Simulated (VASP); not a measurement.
# InAg3 in VASP: a series of runs, part 2 of 2

VASP 6.6.1. Earlier steps stand in the parts before.

### Step 4. Single point, PBEsol (16.65 Å³/atom)

This run uses another cell than the first one, of 16.65 Å³/atom.

Input file INCAR:

```
PREC = Accurate
ENCUT = 520
EDIFF = 1E-6
ISMEAR = 0
SIGMA = 0.1
LREAL = F
LASPH = T
NELM = 80
ALGO = Normal
ISIF = 2
LWAVE = F
LCHARG = F
GGA = PS
NBANDS = 31
```

Input file KPOINTS:

```
regular mesh
0
Gamma
  10 10 10
```

Input file POSCAR:

```
InAg3
1.0
    4.0536901160      0.0000000000      0.0000000000
    0.0000000000      4.0536901160      0.0000000000
    0.0000000000      0.0000000000      4.0536901160
In Ag
1 3
Direct
    0.0000000000      0.0000000000      0.0000000000
    0.0000000000      0.5000000000      0.5000000000
    0.5000000000      0.0000000000      0.5000000000
    0.5000000000      0.5000000000      0.0000000000
```

Potentials or basis: VASP PAW PBE potentials, release 64 (In_d, Ag).

Launch:

```
cat potpaw_PBE.64/In_d/POTCAR potpaw_PBE.64/Ag/POTCAR > POTCAR
mpirun -np 1 vasp_std > vasp.out
```

OUTCAR:

```text
PREC = Accurate
   ENCUT = 520
   EDIFF = 1E-6
   ISMEAR = 0
   LREAL = F
   LASPH = T
   NELM = 80
   ISIF = 2
   GGA = PS

 ion  position               nearest neighbor table
   1  0.000  0.000  0.000-   2 2.87   3 2.87   4 2.87   2 2.87   3 2.87   2 2.87   4 2.87   2 2.87
                             3 2.87   4 2.87   3 2.87   4 2.87
   2  0.000  0.500  0.500-   1 2.87   3 2.87   4 2.87   1 2.87   4 2.87   1 2.87   3 2.87   1 2.87
                             3 2.87   4 2.87   4 2.87   3 2.87
   3  0.500  0.000  0.500-   1 2.87   2 2.87   4 2.87   1 2.87   4 2.87   2 2.87   4 2.87   4 2.87
                             1 2.87   2 2.87   1 2.87   2 2.87
   4  0.500  0.500  0.000-   1 2.87   2 2.87   3 2.87   2 2.87   3 2.87   1 2.87   3 2.87   3 2.87
                             1 2.87   2 2.87   2 2.87   1 2.87

  LATTYP: Found a simple cubic cell.
 ALAT       =     4.0536901160

  Lattice vectors:

 A1 = (   4.0536901160,   0.0000000000,   0.0000000000)
 A2 = (   0.0000000000,   4.0536901160,   0.0000000000)
 A3 = (   0.0000000000,   0.0000000000,   4.0536901160)

Analysis of symmetry for initial positions (statically):
=====================================================================
 Subroutine PRICEL returns:
 Original cell was already a primitive cell.
[... 178 lines left out ...]
 fundamental gap:      0.0434029547
 Fermi energy:        10.1785168627

 k-point     1 :       0.0000    0.0000    0.0000
  band No.  band energies     occupation
      1      -4.6981      2.00000
      2      -4.6981      2.00000
      3      -4.6493      2.00000
      4      -4.6493      2.00000
      5      -4.6493      2.00000
      6       0.1579      2.00000
[... 805 lines left out ...]
     30      19.0660      0.00000
     31      19.1266      0.00000

 [... further k-points ...]

------------------------ aborting loop because EDIFF is reached ----------------------------------------

  FORCE on cell =-STRESS in cart. coord.  units (eV):
  Direction    XX          YY          ZZ          XY          YZ          ZX
  --------------------------------------------------------------------------------------
  -------------------------------------------------------------------------------------
  Total        3.1649369      3.1649369      3.1649369     -0.0000000     -0.0000000     -0.0000000
  in kB       76.1244201     76.1244201     76.1244201     -0.0000000     -0.0000000     -0.0000000
  external PRESSURE =      76.1244201 kB  Pullay stress =       0.0000000 kB

 VOLUME and BASIS-vectors are now :
 -----------------------------------------------------------------------------
  energy-cutoff  :      520.00
  volume of cell :       66.61
      direct lattice vectors                 reciprocal lattice vectors
     4.053690116  0.000000000  0.000000000     0.246688812  0.000000000  0.000000000
     0.000000000  4.053690116  0.000000000     0.000000000  0.246688812  0.000000000
     0.000000000  0.000000000  4.053690116     0.000000000  0.000000000  0.246688812

 POSITION                                       TOTAL-FORCE (eV/Angst)
 -----------------------------------------------------------------------------------
      0.00000      0.00000      0.00000         0.000000      0.000000      0.000000
      0.00000      2.02685      2.02685         0.000000      0.000000      0.000000
      2.02685      0.00000      2.02685         0.000000      0.000000      0.000000
      2.02685      2.02685      0.00000         0.000000      0.000000      0.000000
 -----------------------------------------------------------------------------------
    total drift:                                0.000000      0.000000     -0.000000

  FREE ENERGIE OF THE ION-ELECTRON SYSTEM (eV)
  ---------------------------------------------------
  free  energy   TOTEN  =       -13.0633772759 eV

  energy  without entropy=      -13.0595086981  energy(sigma->0) =      -13.06144299
```

OSZICAR:

```text
N       E                     dE             d eps       ncg     rms          rms(c)
DAV:   1     0.402788858117E+03    0.40279E+03   -0.22425E+04  3511   0.184E+03
DAV:   2     0.118354866636E+02   -0.39095E+03   -0.36697E+03  3556   0.448E+02
DAV:   3    -0.139509311268E+02   -0.25786E+02   -0.25332E+02  3920   0.118E+02
DAV:   4    -0.145390791238E+02   -0.58815E+00   -0.58773E+00  4079   0.161E+01
DAV:   5    -0.145630566995E+02   -0.23978E-01   -0.23977E-01  4985   0.341E+00    0.123E+01
DAV:   6    -0.131457279791E+02    0.14173E+01   -0.45686E+00  3745   0.185E+01    0.724E+00
DAV:   7    -0.130870415321E+02    0.58686E-01   -0.10063E-01  4673   0.386E+00    0.395E+00
DAV:   8    -0.130642680536E+02    0.22773E-01   -0.17301E-02  4881   0.163E+00    0.396E-01
DAV:   9    -0.130633738923E+02    0.89416E-03   -0.36071E-03  4743   0.867E-01    0.141E-01
DAV:  10    -0.130633783361E+02   -0.44437E-05   -0.15715E-04  3955   0.912E-02    0.414E-02
DAV:  11    -0.130633761118E+02    0.22243E-05   -0.14123E-05  4175   0.495E-02    0.183E-02
DAV:  12    -0.130633772256E+02   -0.11138E-05   -0.97684E-07  2532   0.102E-02    0.108E-03
DAV:  13    -0.130633772759E+02   -0.50295E-07   -0.40791E-07  2275   0.794E-03
   1 F= -.13063377E+02 E0= -.13061443E+02  d E =-.386858E-02
```

It took 1.8 min on 1 thread of Intel Xeon 8259CL, shared host; peak memory 0.24 GiB.

What came out:

| Property | Result |
| --- | --- |
| Free energy | -13.0634 eV |
| Pressure | 7.6 GPa |
| Band gap on the k mesh | zero (bands 23 and 24 overlap by 5.28 eV) |

Caveat: the cell stands under pressure; the PAW data sets were made with another functional, which shifts forces and pressure a little; spin-orbit coupling is left out, which moves the levels of the heavy elements.

### Step 5. Single point, PBEsol (biaxial strain in the a-b plane: -2.0 %, then relaxed in part)

INCAR: that of step 4 with these lines changed.

```diff
@@ -8,3 +8,3 @@
 NELM = 80
-ALGO = Normal
+ALGO = Fast
 ISIF = 2
```

Input file KPOINTS:

```
Automatic mesh
0
Gamma
  12 12 12
```

Input file POSCAR:

```
InAg3
1.0
    4.0554028655      0.0000000000      0.0000000000
    0.0000000000      4.0554028655      0.0000000000
    0.0000000000      0.0000000000      4.2689236437
In Ag
1 3
Direct
    0.0000000000      0.0000000000      0.0000000000
    0.0000000000      0.5000000000      0.5000000000
    0.5000000000      0.0000000000      0.5000000000
    0.5000000000      0.5000000000      0.0000000000
```

Potentials or basis: VASP PAW PBE potentials, release 64 (In_d, Ag).

Launch:

```
cat potpaw_PBE.64/In_d/POTCAR potpaw_PBE.64/Ag/POTCAR > POTCAR
mpirun -np 1 vasp_std > vasp.out
```

OUTCAR:

```text
PREC = Accurate
   ENCUT = 520
   EDIFF = 1E-6
   ISMEAR = 0
   LREAL = F
   LASPH = T
   NELM = 80
   ISIF = 2
   GGA = PS

 ion  position               nearest neighbor table
   1  0.000  0.000  0.000-   4 2.87   4 2.87   4 2.87   4 2.87   3 2.94   2 2.94   3 2.94   2 2.94
                             3 2.94   2 2.94   3 2.94   2 2.94
   2  0.000  0.500  0.500-   3 2.87   3 2.87   3 2.87   3 2.87   4 2.94   1 2.94   1 2.94   1 2.94
                             4 2.94   4 2.94   4 2.94   1 2.94
   3  0.500  0.000  0.500-   2 2.87   2 2.87   2 2.87   2 2.87   4 2.94   1 2.94   4 2.94   4 2.94
[... 1022 lines left out ...]
  --------------------------------------------------------------------------------------
  -------------------------------------------------------------------------------------
  Total        0.7342305      0.7342305     -0.0533480      0.0000000      0.0000000     -0.0000000
  in kB       16.7554707     16.7554707     -1.2174257      0.0000000      0.0000000     -0.0000000
  external PRESSURE =      10.7645052 kB  Pullay stress =       0.0000000 kB

 VOLUME and BASIS-vectors are now :
 -----------------------------------------------------------------------------
  energy-cutoff  :      520.00
  volume of cell :       70.21
      direct lattice vectors                 reciprocal lattice vectors
     4.055402865  0.000000000  0.000000000     0.246584626  0.000000000  0.000000000
     0.000000000  4.055402865  0.000000000     0.000000000  0.246584626  0.000000000
     0.000000000  0.000000000  4.268923644     0.000000000  0.000000000  0.234251086

 POSITION                                       TOTAL-FORCE (eV/Angst)
 -----------------------------------------------------------------------------------
      0.00000      0.00000      0.00000         0.000000      0.000000      0.000000
      0.00000      2.02770      2.13446         0.000000      0.000000      0.000000
      2.02770      0.00000      2.13446         0.000000      0.000000      0.000000
      2.02770      2.02770      0.00000         0.000000      0.000000      0.000000
 -----------------------------------------------------------------------------------
    total drift:                                0.000000      0.000000     -0.000000

  FREE ENERGIE OF THE ION-ELECTRON SYSTEM (eV)
  ---------------------------------------------------
  free  energy   TOTEN  =       -13.1318132861 eV

  energy  without entropy=      -13.1245421284  energy(sigma->0) =      -13.12817771
```

It took 8.7 min on 1 thread of AMD EPYC 7R43 (Zen 3), shared host; peak memory 0.41 GiB.

Results:

```
Free energy            : -13.1318 eV
Pressure               : 1.1 GPa
Band gap on the k mesh : zero (bands 23 and 24 overlap by 5.12 eV)
```

Levels at points of the mesh, in eV from the Fermi level:
| k point | band 19 | band 20 | band 21 | band 22 | band 23 | band 24 | band 25 | band 26 | band 27 | band 28 |
| --- | --- | --- | --- | --- | --- | --- | --- | --- | --- | --- |
| (0.00, 0.00, 0.00) | -3.37 | -3.37 | -3.13 | -0.81 | -0.03 | -0.03 | 2.98 | 4.63 | 5.26 | 7.96 |
| (0.50, 0.00, 0.00) | -4.32 | -4.31 | -3.97 | -3.37 | 2.99 | 3.22 | 3.70 | 3.91 | 4.71 | 5.34 |
| (0.50, 0.50, 0.00) | -4.27 | -4.15 | -2.99 | -2.44 | -1.54 | -1.54 | 5.18 | 5.38 | 6.68 | 6.68 |
| (0.00, 0.00, 0.50) | -4.38 | -4.31 | -3.78 | -3.13 | 3.22 | 3.22 | 3.78 | 4.43 | 4.43 | 5.96 |
| (0.50, 0.00, 0.50) | -4.42 | -4.29 | -3.22 | -2.67 | -1.81 | -1.77 | 5.83 | 5.92 | 7.18 | 7.35 |
| (0.50, 0.50, 0.50) | -3.48 | -3.48 | -2.48 | -2.48 | -2.33 | -0.89 | -0.32 | 1.89 | 2.09 | 2.09 |

Caveat: the cell differs from its parent crystal (biaxial strain in the a-b plane: -2.0 %, then relaxed in part); the PAW data sets were made with another functional, which shifts forces and pressure a little; spin-orbit coupling is left out, which moves the levels of the heavy elements.

### Step 6. Single point, PBEsol (biaxial strain in the a-b plane: +2.0 %, then relaxed in part)

Input file INCAR:

```
SYSTEM = InAg3
PREC = Accurate ; ENCUT = 520
EDIFF = 1E-7 ; ISMEAR = 0
SIGMA = 0.1 ; LREAL = .False.
LASPH = .True. ; NELM = 100
ALGO = Fast ; ISIF = 2
LWAVE = .False. ; LCHARG = .True.
GGA = PS ; LELF = .True.
LVHAR = .True. ; NBANDS = 31
```

Input file KPOINTS:

```
regular mesh
0
Gamma
  12 12 12
  0 0 0
```

Input file POSCAR:

```
InAg3
1.0
    4.2209295131      0.0000000000      0.0000000000
    0.0000000000      4.2209295131      0.0000000000
    0.0000000000      0.0000000000      4.0021638549
In Ag
1 3
Direct
    0.0000000000      0.0000000000      0.0000000000
    0.0000000000      0.5000000000      0.5000000000
    0.5000000000      0.0000000000      0.5000000000
    0.5000000000      0.5000000000      0.0000000000
```

Potentials or basis: VASP PAW PBE potentials, release 64 (In_d, Ag).

Launch:

```
cat potpaw_PBE.64/In_d/POTCAR potpaw_PBE.64/Ag/POTCAR > POTCAR
mpirun -np 1 vasp_std > vasp.out
```

It took 11 min on 1 thread of AMD EPYC 7R43 (Zen 3), shared host; peak memory 0.42 GiB.

It converged, with:

```yaml
Free_energy: -13.1396 eV
Pressure: -0.6 GPa
Band_gap_on_the_k_mesh: zero (bands 23 and 24 overlap by 5.09 eV)
```

Stress tensor (GPa, compression positive):
```
-0.85  0.00  0.00
 0.00 -0.85  0.00
 0.00  0.00 -0.11
```

Levels at points of the mesh, in eV from the Fermi level:
```
           k point  band 21  band 22  band 23  band 24  band 25  band 26
(0.00, 0.00, 0.00)    -3.19    -0.52    -0.52     0.32     2.94     4.36
(0.50, 0.00, 0.00)    -3.81    -3.19     2.86     3.43     3.63     3.95
(0.50, 0.50, 0.00)    -3.26    -2.72    -1.87    -1.87     5.93     6.15
(0.00, 0.00, 0.50)    -3.97    -3.40     3.13     3.36     3.36     4.25
(0.50, 0.00, 0.50)    -3.05    -2.46    -1.62    -1.58     5.35     5.46
(0.50, 0.50, 0.50)    -2.44    -2.30    -2.30    -0.83    -0.37     1.92
```

Caveat: the cell differs from its parent crystal (biaxial strain in the a-b plane: +2.0 %, then relaxed in part); the PAW data sets were made with another functional, which shifts forces and pressure a little; spin-orbit coupling is left out, which moves the levels of the heavy elements.

### Step 7. The runs side by side

```tsv
cell	k mesh	gap on the mesh (eV)	pressure (GPa)
a = 3.966 Å, 4 atoms	10 × 10 × 10	none	19.2
a = 4.010 Å, 4 atoms	10 × 10 × 10	none	12.8
a = 4.054 Å, 4 atoms	10 × 10 × 10	none	7.6
a = 4.055, b = 4.055, c = 4.269 Å, 4 atoms	12 × 12 × 12	none	1.1
a = 4.221, b = 4.221, c = 4.002 Å, 4 atoms	12 × 12 × 12	none	-0.6
```

Alike in all rows: task single point; level PBEsol; potentials or basis VASP PAW PBE potentials, release 64 (In_d, Ag); no spin polarisation; cutoff (eV) 520; smearing gaussian 0.1 eV.

Caveats: the PAW data sets were made with another functional, which shifts forces and pressure a little; spin-orbit coupling is left out, which moves the levels of the heavy elements; the cell stands under pressure (at least some runs).

Total energies depend on the potentials used, so only differences within one code and one set of settings carry meaning.
